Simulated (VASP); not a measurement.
# ZnS: NMR shieldings, part 3 of 4

Wanted: the shieldings and field gradients at the nuclei of ZnS. The cell is of the zinc-blende type, one of the forms listed for this formula. The start is a cell from a database of measured crystal structures.

VASP 6.6.1, plane waves and PAW; the level of theory is named at each step.

So far. Step 2 (Ground state): The cell has a gap of 1.88 eV on this mesh and a pressure of -4.4 GPa, which holds the misfit of the given cell and coordinates with this functional, and any error of cutoff, mesh and data sets.

The database entry behind the starting cell differs from later determinations by our own check (about 0.1 % short), so it need not match the best structure at ambient conditions.

**4. Atoms moved**

Level of this step: chemical shifts by linear response (GIPAW), LDA; plane waves and PAW (Zn, S) (VASP).

The atoms are moved at random, which breaks the symmetry and shows how shieldings follow the geometry.

The input, INCAR:

```
SYSTEM = ZnS
PREC = Accurate
ENCUT = 390
EDIFF = 1E-09
NELM = 100
ISMEAR = 0
SIGMA = 0.01
LREAL = .FALSE.
ALGO = Normal
GGA = CA
NBANDS = 15
LWAVE = .FALSE.
LCHARG = .FALSE.
KPAR = 2
LCHIMAG = .TRUE.
LEFG = .TRUE.
DQ = 0.001
ICHIBARE = 1
LNMR_SYM_RED = .TRUE.
```

The input, POSCAR:

```
ZnS
1.0
    0.0000000000      2.7020000000      2.7020000000
    2.7020000000      0.0000000000      2.7020000000
    2.7020000000      2.7020000000      0.0000000000
Zn S
1 1
Direct
    0.7397190000      0.7437320000      0.7477960000
   -0.0090390000      0.0118540000     -0.0118510000
```

The input, KPOINTS:

```
Automatic mesh
0
Gamma
12 12 12
0 0 0
```

PAW data sets: Zn and S (PBE family, release 64).

Run with:

```bash
$ mpirun -np 2 vasp_std
```

The program printed:

```text
[... set-up lines as in an earlier step ...]
 entering main loop
       N       E                     dE             d eps       ncg     rms          rms(c)
DAV:   1     0.710273473732E+02    0.71027E+02   -0.72905E+03 26064   0.116E+03
DAV:   2    -0.414857653921E+01   -0.75176E+02   -0.70657E+02 29701   0.231E+02
DAV:   3    -0.858610889199E+01   -0.44375E+01   -0.44181E+01 32529   0.573E+01
DAV:   4    -0.862865534963E+01   -0.42546E-01   -0.42536E-01 31969   0.588E+00
[...]
DAV:  13    -0.819290034135E+01    0.63076E-07   -0.31843E-07 36449   0.630E-03    0.694E-04
DAV:  14    -0.819290034443E+01   -0.30805E-08   -0.32420E-08 33705   0.144E-03    0.302E-04
DAV:  15    -0.819290034420E+01    0.23419E-09   -0.61923E-10 22939   0.806E-04
ion   1
     0.0000000     0.6267066     0.2830401     0.0237520    -0.2808788     0.0000795
     0.0000468     0.6267066     0.2830401     0.0237520    -0.2808788     0.0000795
     0.0000645     0.6267065     0.2830401     0.0237520    -0.2808788     0.0000795
     0.0000888     0.6267065     0.2830401     0.0237520    -0.2808787     0.0000795
     0.0001223     0.6267065     0.2830401     0.0237520    -0.2808787     0.0000795

     0.0000000   -13.1027519    -5.8786471    -0.4325461     5.8331070    -0.0014670
     0.0000468   -13.1022517    -5.8784215    -0.4325289     5.8328831    -0.0014670
     0.0000645   -13.1019578    -5.8782890    -0.4325187     5.8327516    -0.0014669
     0.0000888   -13.1014734    -5.8780706    -0.4325019     5.8325348    -0.0014669
     0.0001223   -13.1006789    -5.8777123    -0.4324744     5.8321793    -0.0014668

ion   2
     0.0000000     0.1454402     0.0482140    -0.0032108    -0.0475083    -0.0000114
     0.0000369     0.1454402     0.0482140    -0.0032108    -0.0475083    -0.0000114
     0.0000508     0.1454402     0.0482140    -0.0032108    -0.0475083    -0.0000114
     0.0000700     0.1454402     0.0482140    -0.0032108    -0.0475083    -0.0000114
     0.0000964     0.1454402     0.0482140    -0.0032108    -0.0475083    -0.0000114

     0.0000000     4.5122767     1.7806655     0.0201824    -1.7621251     0.0000609
     0.0000369     4.5122632     1.7806601     0.0201823    -1.7621198     0.0000609
     0.0000508     4.5122550     1.7806568     0.0201823    -1.7621166     0.0000609
     0.0000700     4.5122413     1.7806514     0.0201822    -1.7621112     0.0000609
     0.0000964     4.5122187     1.7806424     0.0201821    -1.7621023     0.0000609

   1 F= -.81929003E+01 E0= -.81929003E+01  d E =-.991669E-55
DAV:   1    -0.675387128028E+02   -0.67539E+02    0.00000E+00     0   0.000E+00
DAV:   2    -0.675387128028E+02    0.00000E+00    0.00000E+00     0   0.000E+00
BDIR= 1  IDIR= 2  IQ= -1
DAV:   1    -0.135073044818E+03   -0.13507E+03   -0.12884E-02 34118   0.787E-01
DAV:   2    -0.135073120093E+03   -0.75275E-04   -0.75275E-04 26446   0.193E-01
[...]
RMM:   1    -0.462783046137E+02   -0.46278E+02   -0.86940E+01 51204   0.440E+01
RMM:   2    -0.484614123677E+02   -0.21831E+01   -0.43260E+00 54414   0.822E+00
RMM:   3    -0.485631610110E+02   -0.10175E+00   -0.21904E-01 54725   0.143E+00
RMM:   4    -0.485692101100E+02   -0.60491E-02   -0.11976E-02 54865   0.297E-01
[...]
RMM:   9    -0.485696857398E+02   -0.40276E-07   -0.10008E-07 40038   0.383E-04
RMM:  10    -0.485696857444E+02   -0.45642E-08   -0.88427E-09 34973   0.137E-04
RMM:  11    -0.485696857449E+02   -0.48911E-09   -0.12303E-09 33314   0.683E-05
BDIR= 3  IDIR= 1  IQ=  0
DAV:   1    -0.135077289138E+03   -0.13508E+03   -0.45808E-10 16989   0.206E-04
DAV:   2    -0.135077289138E+03   -0.10942E-10   -0.87434E-11 15820   0.108E-04
       N       E                     dE             d eps       ncg     rms
RMM:   1    -0.462873186621E+02   -0.46287E+02   -0.87008E+01 51198   0.440E+01
RMM:   2    -0.484654451826E+02   -0.21781E+01   -0.43091E+00 54410   0.822E+00
RMM:   3    -0.485669097732E+02   -0.10146E+00   -0.21853E-01 54690   0.143E+00
RMM:   4    -0.485729379716E+02   -0.60282E-02   -0.11901E-02 54849   0.297E-01
[...]
RMM:   9    -0.485734109704E+02   -0.39970E-07   -0.99249E-08 40027   0.384E-04
RMM:  10    -0.485734109749E+02   -0.45020E-08   -0.85083E-09 34964   0.138E-04
RMM:  11    -0.485734109753E+02   -0.47596E-09   -0.11864E-09 33300   0.685E-05
BDIR= 3  IDIR= 1  IQ=  1
DAV:   1    -0.135081339749E+03   -0.13508E+03   -0.12882E-02 34125   0.787E-01
DAV:   2    -0.135081415031E+03   -0.75282E-04   -0.75282E-04 26439   0.193E-01
DAV:   3    -0.135081415638E+03   -0.60789E-06   -0.60789E-06 36799   0.209E-02
DAV:   4    -0.135081415647E+03   -0.86097E-08   -0.86126E-08 30170   0.207E-03
DAV:   5    -0.135081415647E+03   -0.16291E-09   -0.16176E-09 36242   0.299E-04
       N       E                     dE             d eps       ncg     rms
RMM:   1    -0.463001973385E+02   -0.46300E+02   -0.87116E+01 51210   0.440E+01
RMM:   2    -0.484696857890E+02   -0.21695E+01   -0.42942E+00 54423   0.821E+00
RMM:   3    -0.485702070067E+02   -0.10052E+00   -0.21602E-01 54706   0.142E+00
RMM:   4    -0.485761744969E+02   -0.59675E-02   -0.11770E-02 54861   0.296E-01
[...]
RMM:   9    -0.485766418280E+02   -0.39341E-07   -0.97054E-08 40028   0.384E-04
RMM:  10    -0.485766418324E+02   -0.43966E-08   -0.82213E-09 34999   0.138E-04
RMM:  11    -0.485766418329E+02   -0.45910E-09   -0.11293E-09 33319   0.685E-05
BDIR= 3  IDIR= 2  IQ= -1
DAV:   1    -0.135073044818E+03   -0.13507E+03   -0.12884E-02 34118   0.787E-01
DAV:   2    -0.135073120093E+03   -0.75275E-04   -0.75275E-04 26446   0.193E-01
DAV:   3    -0.135073120701E+03   -0.60767E-06   -0.60766E-06 36792   0.209E-02
DAV:   4    -0.135073120709E+03   -0.86073E-08   -0.86037E-08 30135   0.207E-03
DAV:   5    -0.135073120709E+03   -0.16038E-09   -0.16166E-09 36203   0.299E-04
       N       E                     dE             d eps       ncg     rms
RMM:   1    -0.462820571759E+02   -0.46282E+02   -0.86966E+01 51207   0.440E+01
RMM:   2    -0.484643954188E+02   -0.21823E+01   -0.43261E+00 54415   0.822E+00
RMM:   3    -0.485659498291E+02   -0.10155E+00   -0.21858E-01 54713   0.143E+00
RMM:   4    -0.485719820302E+02   -0.60322E-02   -0.11949E-02 54862   0.297E-01
RMM:   5    -0.485724120524E+02   -0.43002E-03   -0.99696E-04 54849   0.690E-02
RMM:   6    -0.485724526662E+02   -0.40614E-04   -0.80298E-05 54949   0.178E-02
```

Run time: 41 min. Hardware: 2 MPI ranks of Intel Xeon 6975P-C (Granite Rapids), shared host.

The run was cut off at its time limit.

More ranks or a longer limit would be the way on.

(Continued in part 4 of 4.)

[Lines on the potential files, build, host, timing and source positions are cut from VASP's logs without a mark.]

[Logs are printed without paths, hosts, clocks, repeated set-up lines and the standing remarks that a program may print on its own settings, such as how far it seeks lower states.]

[Hosts, paths, dates, database ids (printed as entryN), source tags and the programs' standing remarks are cut or masked in the printed files.]
